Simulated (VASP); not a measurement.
# Mg2ZnP2 (P3m1) in VASP: further runs, part 2 of 3

VASP 6.6.1. Earlier steps stand in the parts before.

## Step 4: Single point, PBEsol

This run uses another cell than the first one, of 18.03 Å³/atom.

Contents of INCAR:

```
ALGO = Normal
EDIFF = 1E-6
ENCUT = 520
GGA = PS
ISIF = 2
ISMEAR = 0
LASPH = True
LCHARG = False
LREAL = False
LWAVE = False
NBANDS = 21
NELM = 60
PREC = Accurate
SIGMA = 0.01
```

Contents of KPOINTS:

```
k-points
0
Gamma
  6 6 4
```

Contents of POSCAR:

```
Mg2ZnP2
1.0
    4.0025970152      0.0000000000      0.0000000000
   -2.0012985076      3.4663506962      0.0000000000
    0.0000000000      0.0000000000      6.4965202848
Mg Zn P
2 1 2
Direct
    0.3333333333      0.6666666667      0.6334056831
    0.0000000000      0.0000000000      0.9946042910
    0.6666666667      0.3333333333      0.3622690803
    0.6666666667      0.3333333333      0.7690996972
    0.3333333333      0.6666666667      0.2406212483
```

Potentials or basis: VASP PAW PBE potentials, release 64 (Mg, Zn, P).

Command:

```
$ cat potpaw_PBE.64/Mg/POTCAR potpaw_PBE.64/Zn/POTCAR potpaw_PBE.64/P/POTCAR > POTCAR
$ mpirun -np 1 vasp_std > vasp.out
```

OUTCAR:

```text
EDIFF = 1E-6
   ENCUT = 520
   GGA = PS
   ISIF = 2
   ISMEAR = 0
   LASPH = True
   LREAL = False
   NELM = 60
   PREC = Accurate

 ion  position               nearest neighbor table
   1  0.333  0.667  0.633-   4 2.47   4 2.47   4 2.47   5 2.55   3 2.91   3 2.91   3 2.91   2 3.29
                             2 3.29   2 3.29
   2  0.000  0.000  0.995-   4 2.74   4 2.74   4 2.74   5 2.81   5 2.81   5 2.81   1 3.29   1 3.29
                             1 3.29   3 3.32   3 3.32   3 3.32
   3  0.667  0.333  0.362-   5 2.44   5 2.44   5 2.44   4 2.64   1 2.91   1 2.91   1 2.91   2 3.32
                             2 3.32   2 3.32
   4  0.667  0.333  0.769-   1 2.47   1 2.47   1 2.47   3 2.64   2 2.74   2 2.74   2 2.74
   5  0.333  0.667  0.241-   3 2.44   3 2.44   3 2.44   1 2.55   2 2.81   2 2.81   2 2.81

  LATTYP: Found a hexagonal cell.
 ALAT       =     4.0025970152
 C/A-ratio  =     1.6230762828

  Lattice vectors:

 A1 = (   4.0025970152,   0.0000000000,   0.0000000000)
 A2 = (  -2.0012985076,   3.4663506962,   0.0000000000)
 A3 = (   0.0000000000,   0.0000000000,   6.4965202848)

Analysis of symmetry for initial positions (statically):
=====================================================================
 Subroutine PRICEL returns:
 Original cell was already a primitive cell.

 Routine SETGRP: Setting up the symmetry group for a
 hexagonal supercell.

 Subroutine GETGRP returns: Found  6 space group operations
 (whereof  6 operations were pure point group operations)
 out of a pool of 24 trial point group operations.

The static configuration has the point symmetry C_3v.

Analysis of symmetry for dynamics (positions and initial velocities):
=====================================================================
 Subroutine PRICEL returns:
 Original cell was already a primitive cell.

 Routine SETGRP: Setting up the symmetry group for a
 hexagonal supercell.

 Subroutine GETGRP returns: Found  6 space group operations
 (whereof  6 operations were pure point group operations)
 out of a pool of 24 trial point group operations.

The dynamic configuration has the point symmetry C_3v.

 Subroutine INISYM returns: Found  6 space group operations
 (whereof  6 operations are pure point group operations),
 and found     1 'primitive' translations

----------------------------------------------------------------------------------------

                                     Primitive cell

  volume of cell :      90.1354

  direct lattice vectors                    reciprocal lattice vectors
     4.002597015  0.000000000  0.000000000     0.249837792  0.144243916  0.000000000
    -2.001298508  3.466350696  0.000000000     0.000000000  0.288487833  0.000000000
     0.000000000  0.000000000  6.496520285     0.000000000  0.000000000  0.153928558

  length of vectors
     4.002597015  4.002597015  6.496520285     0.288487833  0.288487833  0.153928558

  position of ions in fractional coordinates (direct lattice)
     0.333333333  0.666666667  0.633405683
     0.000000000  0.000000000  0.994604291
     0.666666667  0.333333333  0.362269080
     0.666666667  0.333333333  0.769099697
     0.333333333  0.666666667  0.240621248

  ion indices of the primitive-cell ions
   primitive index   ion index
[... 29 lines left out ...]

 Found     24 irreducible k-points:

 Following reciprocal coordinates:
            Coordinates               Weight
  0.000000  0.000000  0.000000      1.000000
  0.166667  0.000000  0.000000      6.000000
  0.333333  0.000000  0.000000      6.000000
  0.500000  0.000000  0.000000      3.000000
  0.166667  0.166667  0.000000      6.000000
  0.333333  0.166667  0.000000     12.000000
[... 16 lines left out ...]
  0.333333  0.166667  0.500000     12.000000
  0.333333  0.333333  0.500000      2.000000
   k-points           NKPTS =     24   k-points in BZ     NKDIM =     24   number of bands    NBANDS=     21
   number of dos      NEDOS =    301   number of ions     NIONS =      5
   total plane-waves  NPLWV =  43200
   dimension x,y,z NGX =    30 NGY =   30 NGZ =   48
   dimension x,y,z NGXF=    60 NGYF=   60 NGZF=   96
   ions per type =               2   1   2
   NGX,Y,Z   is equivalent  to a cutoff of  12.46, 12.46, 12.28 a.u.
   NGXF,Y,Z  is equivalent  to a cutoff of  24.92, 24.92, 24.57 a.u.
 SYSTEM =  unknown system
   PREC   = accura    normal or accurate (medium, high low for compatibility)
   ISTART =      0    job   : 0-new  1-cont  2-samecut
   ICHARG =      2    charge: 1-file 2-atom 10-const
   ISPIN  =      1    spin polarized calculation?
   LNONCOLLINEAR =      F non collinear calculations
   LSORBIT =      F    spin-orbit coupling
   LASPH  =      T    aspherical Exc in radial PAW
   ENCUT  =  520.0 eV  38.22 Ry    6.18 a.u.   7.44  7.44 12.08*2*pi/ulx,y,z
   NELM   =     60;   NELMIN=  2; NELMDL= -5     # of ELM steps
   EDIFF  = 0.1E-05   stopping-criterion for ELM
   LREAL  =      F    real-space projection
   EDIFFG = 0.1E-04   stopping-criterion for IOM
   NSW    =      0    number of steps for IOM
   IBRION =     -1    ionic relax: 0-MD 1-quasi-New 2-CG
   NFREE  =      0    steps in history (QN), initial steepest desc. (CG)
   ISIF   =      2    stress and relaxation
   ISYM   =      2    0-nonsym 1-usesym 2-fastsym
   POTIM  = 0.5000    time-step for ionic-motion
   TEBEG  =    0.0;   TEEND  =   0.0 temperature during run
   PSTRESS=    0.0 pullay stress
   NELECT =      26.0000    total number of electrons
   NUPDOWN=      -1.0000    fix difference up-down
   EMIN   =  10.00;   EMAX   =-10.00  energy-range for DOS
   EFERMI =   0.00;   METHOD = LEGACY
   ISMEAR =     0;   SIGMA  =   0.01  broadening in eV -4-tet -1-fermi 0-gaus
   EFERMI_NEDOS =   21; number of points for ismear=-14 and -15
   IALGO  =     38    algorithm
   IMIX   =      4    mixing-type and parameters
     AMIX     =   0.40;   BMIX     =  1.00
     AMIX_MAG =   1.60;   BMIX_MAG =  1.00
  volume/ion in A,a.u.               =      18.03       121.65
  Fermi-wavevector in a.u.,A,eV,Ry     =   1.081685  2.044089 15.919400  1.170043
  Thomas-Fermi vector in A             =   2.217708
   LORBIT       =      0    0 simple, 1 ext, 2 COOP (PROOUT), +10 PAW based schemes
   GGA     = PS    functional components
   LHFCALC =     F    Hartree Fock is set to
   AEXX    =    0.0000 exact exchange contribution
   IVDW    =     0    specifies the selected vdW correction
   LEPSILON=     F    determine dielectric tensor
   LRPA    =     F    only Hartree local field effects (RPA)
 non-spin polarized calculation
 Gauss-broadening in eV      SIGMA  =   0.01
  energy-cutoff  :      520.00
  volume of cell :       90.14
 maximum number of plane-waves:      2452
 NGX is ok and might be reduce to    30
   NGX = 15   NGY = 15   NGZ = 25

 number of electron      26.0000003 magnetization

 Free energy of the ion-electron system (eV)
  ---------------------------------------------------
  ext. energy  EPLUGINS =         0.00000000
  ---------------------------------------------------
  free energy    TOTEN  =       -19.13720042 eV

  energy without entropy =      -19.13720042  energy(sigma->0) =      -19.13720042

 E-fermi :   4.2599     XC(G=0):  -9.8969

 val. band max:        4.1705394860   @ k =   0.0000   0.0000   0.0000
 cond. band min:       5.2152897290   @ k =   0.5000   0.0000   0.2500
 fundamental gap:      1.0447502430
 Fermi energy:         4.2599265007

 k-point     1 :       0.0000    0.0000    0.0000
  band No.  band energies     occupation
      1      -7.4877      2.00000
      2      -5.9674      2.00000
      3      -3.0974      2.00000
      4      -3.0974      2.00000
      5      -2.8758      2.00000
      6      -2.8758      2.00000
[... 565 lines left out ...]
     20      10.9370      0.00000
     21      11.1364      0.00000

------------------------ aborting loop because EDIFF is reached ----------------------------------------

  FORCE on cell =-STRESS in cart. coord.  units (eV):
  Direction    XX          YY          ZZ          XY          YZ          ZX
  --------------------------------------------------------------------------------------
  -------------------------------------------------------------------------------------
  Total        0.0298481      0.0298481     -0.0011339     -0.0000000      0.0000000      0.0000000
  in kB        0.5305567      0.5305567     -0.0201553     -0.0000000      0.0000000      0.0000000
  external PRESSURE =       0.3469860 kB  Pullay stress =       0.0000000 kB

 VOLUME and BASIS-vectors are now :
 -----------------------------------------------------------------------------
  energy-cutoff  :      520.00
  volume of cell :       90.14
      direct lattice vectors                 reciprocal lattice vectors
     4.002597015  0.000000000  0.000000000     0.249837792  0.144243916  0.000000000
    -2.001298508  3.466350696  0.000000000     0.000000000  0.288487833  0.000000000
     0.000000000  0.000000000  6.496520285     0.000000000  0.000000000  0.153928558

 POSITION                                       TOTAL-FORCE (eV/Angst)
 -----------------------------------------------------------------------------------
     -0.00000      2.31090      4.11493         0.000000     -0.000000     -0.000350
      0.00000      0.00000      6.46147        -0.000000     -0.000000     -0.003299
      2.00130      1.15545      2.35349        -0.000000      0.000000      0.007051
      2.00130      1.15545      4.99647         0.000000     -0.000000      0.018833
     -0.00000      2.31090      1.56320        -0.000000     -0.000000     -0.022235
 -----------------------------------------------------------------------------------
    total drift:                               -0.000000     -0.000000     -0.000510

  FREE ENERGIE OF THE ION-ELECTRON SYSTEM (eV)
  ---------------------------------------------------
  free  energy   TOTEN  =       -19.1372004173 eV

  energy  without entropy=      -19.1372004173  energy(sigma->0) =      -19.13720042
```

OSZICAR:

```text
N       E                     dE             d eps       ncg     rms          rms(c)
DAV:   1     0.119695120429E+03    0.11970E+03   -0.11114E+04  1008   0.120E+03
DAV:   2    -0.897344686772E+01   -0.12867E+03   -0.12224E+03  1018   0.253E+02
DAV:   3    -0.201261680255E+02   -0.11153E+02   -0.11030E+02  1245   0.719E+01
DAV:   4    -0.203681528680E+02   -0.24198E+00   -0.24164E+00  1209   0.101E+01
DAV:   5    -0.203714821770E+02   -0.33293E-02   -0.33288E-02  1213   0.131E+00    0.653E+00
DAV:   6    -0.192258742118E+02    0.11456E+01   -0.27053E+00  1409   0.449E+01    0.496E+00
DAV:   7    -0.191497701610E+02    0.76104E-01   -0.13280E+00  1168   0.844E+00    0.240E+00
DAV:   8    -0.191402617634E+02    0.95084E-02   -0.36161E-02  1255   0.157E+00    0.107E+00
DAV:   9    -0.191371228010E+02    0.31390E-02   -0.57571E-03  1199   0.457E-01    0.181E-01
DAV:  10    -0.191371920700E+02   -0.69269E-04   -0.47779E-04  1151   0.184E-01    0.792E-02
DAV:  11    -0.191371994375E+02   -0.73675E-05   -0.72232E-05  1168   0.913E-02    0.180E-02
DAV:  12    -0.191372004173E+02   -0.97977E-06   -0.79698E-06  1268   0.359E-02
   1 F= -.19137200E+02 E0= -.19137200E+02  d E =-.781208E-39
```

stdout:

```text
POSCAR found type information on POSCAR MgZnP
 POSCAR found :  3 types and       5 ions
 scaLAPACK will be used
 -----------------------------------------------------------------------------
|                                                                             |
|                                                                             |
|     You enforced a specific xc type in the INCAR file but a different       |
|     I HOPE YOU KNOW WHAT YOU ARE DOING!                                     |
|                                                                             |
 -----------------------------------------------------------------------------

 LDA part: xc-table for (Slater+PW92), standard interpolation
 POSCAR, INCAR and KPOINTS ok, starting setup
 FFT: planning ... GRIDC
 FFT: planning ... GRID_SOFT
 FFT: planning ... GRID
 WAVECAR not read
 entering main loop
```

It took 18 s on 1 thread of Intel Xeon 6975P-C (Granite Rapids), shared host; peak memory 0.21 GiB.

What came out:

```
Free energy            : -19.1372 eV
Pressure               : 0.0 GPa
Largest force          : 0.022 eV/Å
Band gap on the k mesh : 1.04 eV (least direct gap 1.31 eV)
```

Forces on the atoms (eV/Å):
```
Mg   0.000  0.000  0.000
Mg   0.000  0.000 -0.003
Zn   0.000  0.000  0.007
P    0.000  0.000  0.019
P    0.000  0.000 -0.022
```

Levels at points of the mesh, in eV from the valence-band top:
| k point | band 10 | band 11 | band 12 | band 13 | band 14 | band 15 | band 16 | band 17 |
| --- | --- | --- | --- | --- | --- | --- | --- | --- |
| (0.00, 0.00, 0.00) | -1.05 | -0.13 | -0.13 | 0.00 | 1.31 | 2.34 | 3.99 | 3.99 |
| (0.50, 0.00, 0.00) | -3.62 | -2.45 | -2.20 | -0.99 | 1.09 | 2.61 | 2.96 | 4.08 |
| (0.00, 0.00, 0.50) | -0.77 | -0.77 | -0.44 | -0.44 | 1.99 | 2.93 | 3.73 | 3.73 |
| (0.50, 0.00, 0.50) | -1.98 | -1.92 | -1.70 | -1.49 | 1.11 | 1.79 | 2.45 | 3.12 |

Caveat: the PAW data sets were made with another functional, which shifts forces and pressure a little.

## Step 5: Relaxation of cell and atoms, BLYP+D3(BJ)

This run uses another cell than the first one, of 18.26 Å³/atom.

Contents of INCAR:

```
SYSTEM = Mg2ZnP2
PREC     = Accurate       ! precision mode
ENCUT    = 600            ! plane-wave cutoff, eV
EDIFF    = 1E-6           ! SCF threshold, eV
ISMEAR   = 0              ! smearing method
SIGMA    = 0.01           ! smearing width, eV
LREAL    = .FALSE.        ! projectors in reciprocal space
LASPH    = .TRUE.         ! aspherical terms in the spheres
NELM     = 100            ! most SCF steps
ALGO     = Normal         ! electronic algorithm
ISIF     = 3              ! what is computed and relaxed
LWAVE    = .FALSE.        ! write WAVECAR
LCHARG   = .FALSE.        ! write CHGCAR
GGA      = B5             ! functional
ALDAX    = 1.0          
AGGAX    = 1.0          
AGGAC    = 1.0          
ALDAC    = 0.0          
IVDW     = 12             ! dispersion correction
VDW_S6   = 1.0          
VDW_S8   = 2.6996       
VDW_A1   = 0.4298       
VDW_A2   = 4.2359       
IBRION   = 2              ! ionic algorithm
NSW      = 80             ! ionic steps
EDIFFG   = -0.03          ! ionic threshold
```

Contents of KPOINTS:

```
Automatic mesh
0
G
  6 6 4
  0 0 0
```

Contents of POSCAR:

```
Mg2ZnP2
1.0
    4.0140660000      0.0000000000      0.0000000000
   -2.0070330000      3.4762830000      0.0000000000
    0.0000000000      0.0000000000      6.5438780000
Mg Zn P
2 1 2
Direct
    0.3333333333      0.6666666667      0.6341530000
    0.0000000000      0.0000000000      0.9942740000
    0.6666666667      0.3333333333      0.3614170000
    0.6666666667      0.3333333333      0.7667080000
    0.3333333333      0.6666666667      0.2434480000
```

Command:

```
$ cat potpaw_PBE.64/Mg/POTCAR potpaw_PBE.64/Zn/POTCAR potpaw_PBE.64/P/POTCAR > POTCAR
$ mpirun -np 1 vasp_std > vasp.out
```

Wall time 2.2 min (1 thread of Intel Xeon 6975P-C (Granite Rapids), shared host); peak memory 0.27 GiB.

The run converged. Its results:

```yaml
Free_energy: -18.2920 eV
Relaxed_volume: 17.40 Å³/atom
Relaxed_cell: a = 3.957 Å, b = 3.957 Å, c = 6.418 Å, α = 90.00°, β = 90.00°, γ = 120.00°
Space_group_after_relaxing_to_0.1_Å: P3m1 (No. 156)
Energy_gained_by_relaxing: 10.2 meV/atom
Ionic_steps: 6
Pressure_after_relaxing: 0.0 GPa
Largest_force_after_relaxing: 0.028 eV/Å
Band_gap_on_the_k_mesh: 1.18 eV (least direct gap 1.57 eV)
Dispersion_energy_per_atom: -0.838 eV
```

Forces on the atoms (eV/Å):
```
Mg   0.000  0.000 -0.014
Mg   0.000  0.000  0.017
Zn   0.000  0.000  0.028
P    0.000  0.000 -0.022
P    0.000  0.000 -0.009
```

The path:
| step | energy change (eV) | largest force (eV/Å) | pressure (GPa) | volume (Å³) |
| --- | --- | --- | --- | --- |
| 1 | 0.0000 | 0.2008 | -3.05 | 91.31 |
| 2 | -0.0416 | 0.2902 | 0.55 | 86.80 |
| 3 | -0.0421 | 0.2814 | 0.20 | 87.22 |
| 4 | -0.0481 | 0.1542 | 0.12 | 87.09 |
| 5 | -0.0507 | 0.0381 | 0.05 | 86.94 |
| 6 | -0.0509 | 0.0280 | -0.05 | 87.02 |

Final structure:
```cif
data_structure
_symmetry_space_group_name_H-M 'P 1'
_symmetry_Int_Tables_number 1
_cell_length_a 3.9566
_cell_length_b 3.9566
_cell_length_c 6.4184
_cell_angle_alpha 90.000
_cell_angle_beta 90.000
_cell_angle_gamma 120.000
_cell_volume 87.02
loop_
_atom_site_label
_atom_site_type_symbol
_atom_site_fract_x
_atom_site_fract_y
_atom_site_fract_z
_atom_site_occupancy
Mg1 Mg 0.33333 0.66667 0.63323 1
Mg2 Mg 0.00000 0.00000 0.99394 1
Zn1 Zn 0.66667 0.33333 0.36359 1
P1 P 0.66667 0.33333 0.77203 1
P2 P 0.33333 0.66667 0.23720 1
```

Levels at points of the mesh, in eV from the valence-band top:
```csv
k point,band 11,band 12,band 13,band 14,band 15,band 16
"(0.00, 0.00, 0.00)",-0.12,-0.12,0.00,1.57,2.71,4.16
"(0.50, 0.00, 0.00)",-2.46,-2.19,-1.00,1.25,2.87,3.19
"(0.00, 0.00, 0.50)",-0.82,-0.43,-0.43,2.25,3.23,3.89
"(0.50, 0.00, 0.50)",-1.93,-1.76,-1.49,1.22,2.10,2.64
```

Caveat: the PAW data sets were made with another functional, which shifts forces and pressure a little.

(Continued in part 3 of 3.)
